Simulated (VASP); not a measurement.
## Driving VASP from ASE on CrTe2

Do ASE scripts that read CrTe2 from different structure formats give one answer, and do several routes find one equilibrium volume? All runs use r2SCAN. Left out of this account: 2 further runs (self-consistent run: it stopped with no message; fields: a reference on another mesh). The start is a computed cell from the Materials Project.

Calculated with VASP 6.6.1; r2SCAN, spin-polarised from a ferromagnetic start (one magnetic atom a cell); plane waves and PAW (Cr_pv, Te).

**1. Starting point**

The structure is trigonal, space group P-3m1 (No. 164). The conventional cell has a = 3.863 Å, b = 3.863 Å, c = 6.200 Å, α = 90.00°, β = 90.00°, γ = 120.00°. Nearest to Cr lie 6 Te at 2.71 Å. Nearest to Te lie 3 Cr at 2.71 Å. Farther neighbours and most contacts between anions are not listed.

**2. Total energy, forces and stress (r2SCAN, through ASE)**

A single point through ASE, with the structure read from a POSCAR.

The input, run.py:

```python
import numpy as np
from ase.calculators.vasp import Vasp
from ase.io import read
from ase.dft.bandgap import bandgap

atoms = read('structure.vasp')

calc = Vasp(
    xc='r2scan',
    pp='PBE',
    prec='Accurate',
    encut=400,
    ediff=1e-06,
    nelm=100,
    ismear=-1,
    sigma=0.05,
    lreal=False,
    algo='Normal',
    lasph=True,
    nbands=21,
    ispin=2,
    lmaxmix=4,
    lorbit=11,
    lwave=False,
    lcharg=False,
    kpar=4,
    isif=2,
    pp_version='64',
    setups={'Cr': '_pv', 'Te': ''},
    kpts=(9, 9, 5),
    gamma=True,
    txt='vasp.out',
    magmom=[3.0, 0.0, 0.0],
)
atoms.calc = calc

print("energy (eV):", round(atoms.get_potential_energy(), 6))
print("Fermi level (eV):", round(calc.get_fermi_level(), 4))
print("forces (eV/A):")
print(np.round(atoms.get_forces(), 4))
print("stress (GPa, Voigt, tension positive):", np.round(atoms.get_stress() * 160.21766, 3))
print("magnetic moment (muB):", round(atoms.get_magnetic_moment(), 3))
gap, p1, p2 = bandgap(calc, direct=False)
print("gap on the mesh (eV):", round(gap, 4))
```

The input, structure.vasp:

```
CrTe2
1.0
    3.8632595901      0.0000000000      0.0000000000
   -1.9316297951      3.3456809465      0.0000000000
    0.0000000000      0.0000000000      6.1995532122
Cr Te
1 2
Direct
    0.0000000000      0.0000000000      0.5000000000
    0.3333333300      0.6666666700      0.2521245300
    0.6666666700      0.3333333300      0.7478754700
```

PAW data sets: Cr_pv and Te (PBE family, release 64).

Command:

```sh
$ export ASE_VASP_COMMAND="mpirun -np 4 vasp_std"
$ python run.py
```

What it wrote:

```text
energy (eV): -66.987741
Fermi level (eV): 5.8464
forces (eV/A):
[[-0.      0.      0.    ]
 [-0.     -0.      0.0342]
 [ 0.      0.     -0.0342]]
stress (GPa, Voigt, tension positive): [ 0.105  0.105  0.286 -0.    -0.    -0.   ]
magnetic moment (muB): 2.498
gap on the mesh (eV): 0.0
```

The job ended after 62 s (4 MPI ranks of Intel Xeon 6975P-C (Granite Rapids), shared host; peak memory 1 GiB).

The logs omit lines about the potential files and the build; timing stands in the text.

The INCAR that ASE wrote:

```
ENCUT = 400.000000
SIGMA = 0.050000
EDIFF = 1.00e-06
ALGO = Normal
METAGGA = R2SCAN
PREC = Accurate
ISIF = 2
ISMEAR = -1
ISPIN = 2
KPAR = 4
LMAXMIX = 4
LORBIT = 11
NBANDS = 21
NELM = 100
MAGMOM = 1*3.0000 2*0.0000
LASPH = .TRUE.
LCHARG = .FALSE.
LWAVE = .FALSE.
LREAL = .FALSE.
```

ASE turned this into the KPOINTS:

```
KPOINTS created by Atomic Simulation Environment
0
Gamma
9 9 5
0 0 0
```

VASP's own log, vasp.out:

```text
[banner, memory and clock lines left out]
running    4 mpi-ranks, on    1 nodes
 distrk:  each k-point on    1 cores,    4 groups
 distr:  one band on    1 cores,    1 groups

 POSCAR found type information on POSCAR CrTe
 POSCAR found :  2 types and       3 ions
|                                                                             |
|               ----> ADVICE to this user running VASP <----                  |
|                                                                             |
|     You enforced a specific xc type in the INCAR file but a different       |
|     [... a line on the potential file left out ...]
|     I HOPE YOU KNOW WHAT YOU ARE DOING!                                     |
|                                                                             |

 LDA part: xc-table for (None), standard interpolation
 POSCAR, INCAR and KPOINTS ok, starting setup
 FFT: planning ... GRIDC
 FFT: planning ... GRID_SOFT
 FFT: planning ... GRID
 WAVECAR not read
 entering main loop
       N       E                     dE             d eps       ncg     rms          rms(c)
DAV:   1     0.689757728496E+02    0.68976E+02   -0.10903E+04  4944   0.852E+02
DAV:   2    -0.654211007013E+02   -0.13440E+03   -0.12983E+03  4486   0.226E+02
DAV:   3    -0.719707455006E+02   -0.65496E+01   -0.64303E+01  5088   0.514E+01
DAV:   4    -0.720854272374E+02   -0.11468E+00   -0.11356E+00  5461   0.673E+00
DAV:   5    -0.720886786044E+02   -0.32514E-02   -0.32462E-02  5359   0.111E+00    0.151E+01
DAV:   6    -0.729197916866E+02   -0.83111E+00   -0.84372E+01  4900   0.546E+01    0.731E+02
DAV:   7    -0.736197410910E+02   -0.69995E+00   -0.19732E+00  4590   0.895E+00    0.672E+02
DAV:   8    -0.668791205246E+02    0.67406E+01   -0.53407E+01  4638   0.380E+01    0.887E+00
DAV:   9    -0.669574873985E+02   -0.78367E-01   -0.21427E+00  4727   0.949E+00    0.391E+00
DAV:  10    -0.669821633214E+02   -0.24676E-01   -0.19732E-01  4750   0.316E+00    0.239E+00
DAV:  11    -0.669903377355E+02   -0.81744E-02   -0.30617E-02  4805   0.916E-01    0.158E+00
DAV:  12    -0.669923958695E+02   -0.20581E-02   -0.45615E-03  4780   0.362E-01    0.130E+00
DAV:  13    -0.669927711494E+02   -0.37528E-03   -0.48092E-04  5004   0.157E-01    0.116E+00
DAV:  14    -0.669928513799E+02   -0.80230E-04   -0.22085E-04  5067   0.696E-02    0.112E+00
DAV:  15    -0.669928562485E+02   -0.48686E-05   -0.76238E-05  4856   0.439E-02    0.109E+00
DAV:  16    -0.669928544430E+02    0.18055E-05   -0.85357E-06  4780   0.183E-02    0.106E+00
DAV:  17    -0.669928540472E+02    0.39582E-06   -0.12237E-06  3273   0.829E-03
   1 F= -.66992854E+02 E0= -.66987741E+02  d E =-.102267E-01  mag=     2.4984
```

From OUTCAR (step 2):

```text
ion  position               nearest neighbor table
   1  0.000  0.000  0.500-   2 2.71   3 2.71   3 2.71   2 2.71   3 2.71   2 2.71
   2  0.333  0.667  0.252-   1 2.71   1 2.71   1 2.71
   3  0.667  0.333  0.748-   1 2.71   1 2.71   1 2.71

  LATTYP: Found a hexagonal cell.
 ALAT       =     3.8632595901
 C/A-ratio  =     1.6047467346

 Subroutine GETGRP returns: Found 12 space group operations
 (whereof 12 operations were pure point group operations)

The static configuration has the point symmetry D_3d.

 Found     50 irreducible k-points:

   k-points           NKPTS =     50   k-points in BZ     NKDIM =     50   number of bands    NBANDS=     21

   dimension x,y,z NGX =    28 NGY =   28 NGZ =   40
   dimension x,y,z NGXF=    56 NGYF=   56 NGZF=   80

   ENCUT  =  400.0 eV  29.40 Ry    5.42 a.u.   6.30  6.30 10.11*2*pi/ulx,y,z

   NELECT =      24.0000    total number of electrons

 k-points in reciprocal lattice and weights: KPOINTS created by Atomic Simulation Env
   0.00000000  0.00000000  0.00000000       0.002
   0.11111111  0.00000000  0.00000000       0.015
   0.22222222  0.00000000  0.00000000       0.015
   0.33333333  0.00000000  0.00000000       0.015
   0.44444444  0.00000000  0.00000000       0.015
   0.11111111  0.11111111  0.00000000       0.015
   0.22222222  0.11111111  0.00000000       0.030
   0.33333333  0.11111111  0.00000000       0.030
   0.44444444  0.11111111  0.00000000       0.015
[...]
-0.22222222 -0.44444444  0.40000000       0.030
   0.33333333  0.33333333  0.40000000       0.010

 average (electrostatic) potential at core
       1 -74.8340       2 -92.9237       3 -92.9237

 E-fermi :   5.8464

 spin component 1
 k-point     1 :       0.0000    0.0000    0.0000
  band No.  band energies     occupation
    ...
      7       3.3674      1.00000
      8       3.3675      1.00000
      9       4.4635      1.00000
     10       4.4635      1.00000
     11       4.6659      1.00000
     12       7.1109      0.00000
     13       7.1109      0.00000
     14       7.4652      0.00000
     15       7.9515      0.00000
     16       8.6082      0.00000
    ...

 k-point     2 :       0.1111    0.0000    0.0000
  band No.  band energies     occupation
    ...
      7       3.1911      1.00000
      8       3.4258      1.00000
      9       4.3473      1.00000
     10       4.3760      1.00000
     11       4.6124      1.00000
     12       6.2968      0.00012
     13       6.8275      0.00000
     14       7.2026      0.00000
     15       7.9554      0.00000
     16       8.3257      0.00000
    ...

 k-point     3 :       0.2222    0.0000    0.0000
  band No.  band energies     occupation
    ...
      8       3.5796      1.00000
      9       3.6785      1.00000
     10       4.1867      1.00000
     11       4.4811      1.00000
     12       5.3433      0.99996
     13       6.2074      0.00073
     14       6.2919      0.00013
     15       7.9549      0.00000
     16       8.2693      0.00000
     17       8.7250      0.00000
    ...

 k-point     4 :       0.3333    0.0000    0.0000
  band No.  band energies     occupation
    ...
     10       4.1407      1.00000
     11       4.2138      1.00000
     12       4.9422      1.00000
     13       5.4889      0.99922
     14       5.5372      0.99794
     15       7.9062      0.00000
     16       8.0462      0.00000
     17       8.7685      0.00000
     18      11.1944      0.00000
     19      12.5858      0.00000
    ...

 k-point     5 :       0.4444    0.0000    0.0000
  band No.  band energies     occupation
    ...
     10       3.7259      1.00000
     11       4.4465      1.00000
     12       4.7681      1.00000
     13       4.9426      1.00000
     14       5.0399      1.00000
     15       7.5756      0.00000
     16       7.9803      0.00000
     17       8.7871      0.00000
     18      11.0720      0.00000
     19      12.1308      0.00000
    ...

 k-point     6 :       0.1111    0.1111    0.0000
  band No.  band energies     occupation
    ...
      8       3.5017      1.00000
      9       3.9370      1.00000
     10       4.2327      1.00000
     11       4.5273      1.00000
     12       5.6079      0.99159
     13       5.9106      0.21672
     14       7.0688      0.00000
     15       7.9557      0.00000
     16       8.1866      0.00000
     17       8.5278      0.00000
    ...

  Total       -0.0523932     -0.0523932     -0.1428356      0.0000000      0.0000000      0.0000000
  in kB       -1.0475794     -1.0475794     -2.8559353      0.0000000      0.0000000      0.0000000
  external PRESSURE =      -1.6503647 kB  Pullay stress =       0.0000000 kB

  energy-cutoff  :      400.00
  volume of cell :       80.13
      direct lattice vectors                 reciprocal lattice vectors
     3.863259590  0.000000000  0.000000000     0.258848772  0.149446408  0.000000000
    -1.931629795  3.345680946  0.000000000     0.000000000  0.298892816  0.000000000
     0.000000000  0.000000000  6.199553212     0.000000000  0.000000000  0.161301946

 POSITION                                       TOTAL-FORCE (eV/Angst)
 -----------------------------------------------------------------------------------
      0.00000      0.00000      3.09978        -0.000000      0.000000      0.000000
     -0.00000      2.23045      1.56306        -0.000000     -0.000000      0.034205
      1.93163      1.11523      4.63649         0.000000      0.000000     -0.034205
 -----------------------------------------------------------------------------------
    total drift:                                0.000000     -0.000000     -0.000000

  FREE ENERGIE OF THE ION-ELECTRON SYSTEM (eV)
  ---------------------------------------------------
  free  energy   TOTEN  =       -66.9928540472 eV

  energy  without entropy=      -66.9826273351  energy(sigma->0) =      -66.98774069

 total charge
# of ion       s       p       d       tot
------------------------------------------
    1        0.414   6.232   4.106  10.752
    2        1.389   2.001   0.037   3.426
    3        1.389   2.001   0.037   3.426
--------------------------------------------------
tot          3.192  10.233   4.179  17.604

 magnetization (x)
# of ion       s       p       d       tot
------------------------------------------
    1        0.088   0.031   2.956   3.075
    2       -0.011  -0.254   0.006  -0.259
    3       -0.011  -0.254   0.006  -0.259
--------------------------------------------------
tot          0.066  -0.476   2.968   2.558

[... 6 further parts left out ...]
```

The cell holds one magnetic atom, so no antiferromagnetic order fits into it. The k-mesh is coarse for a metal. The PAW data sets were made with PBE, which is usual practice but a small mismatch for other functionals.

Numbers from this step:

```
electronic steps                                  : 17
electrons                                         : 24
bands                                             : 21
irreducible k points                              : 50
symmetry operations                               : 12
free energy (TOTEN)                               : -66.9929 eV
energy at zero smearing                           : -66.9877 eV
Fermi energy                                      : 5.846 eV
pressure                                          : -0.1650 GPa
moment of the cell, from the last line of the log : 2.498 μB
metallic                                          : yes
```

Spin moment in the PAW sphere by atom:

| atom | spin moment in the PAW sphere (μB) |
| --- | --- |
| Cr1 | 3.08 |
| Te2 | -0.26 |
| Te3 | -0.26 |

The pressure is -0.17 GPa and the largest force 0.034 eV/Å, so the cell is not at a minimum at these settings.

(Part 1 of 4 ends here.)

[Lines on the potential files, build, host, timing and source positions are cut from VASP's logs without a mark.]

[Logs are printed without paths, hosts, clocks, repeated set-up lines and the standing remarks that a program may print on its own settings, such as how far it seeks lower states.]

[Hosts, paths, dates, database ids (printed as entryN), source tags and the programs' standing remarks are cut or masked in the printed files.]

[A measured line is paired with the nearest computed mode of its activity, which favours agreement.]

[In band tables of VASP the shares of atoms and orbitals are scaled to a sum of 1 inside the atoms' spheres.]
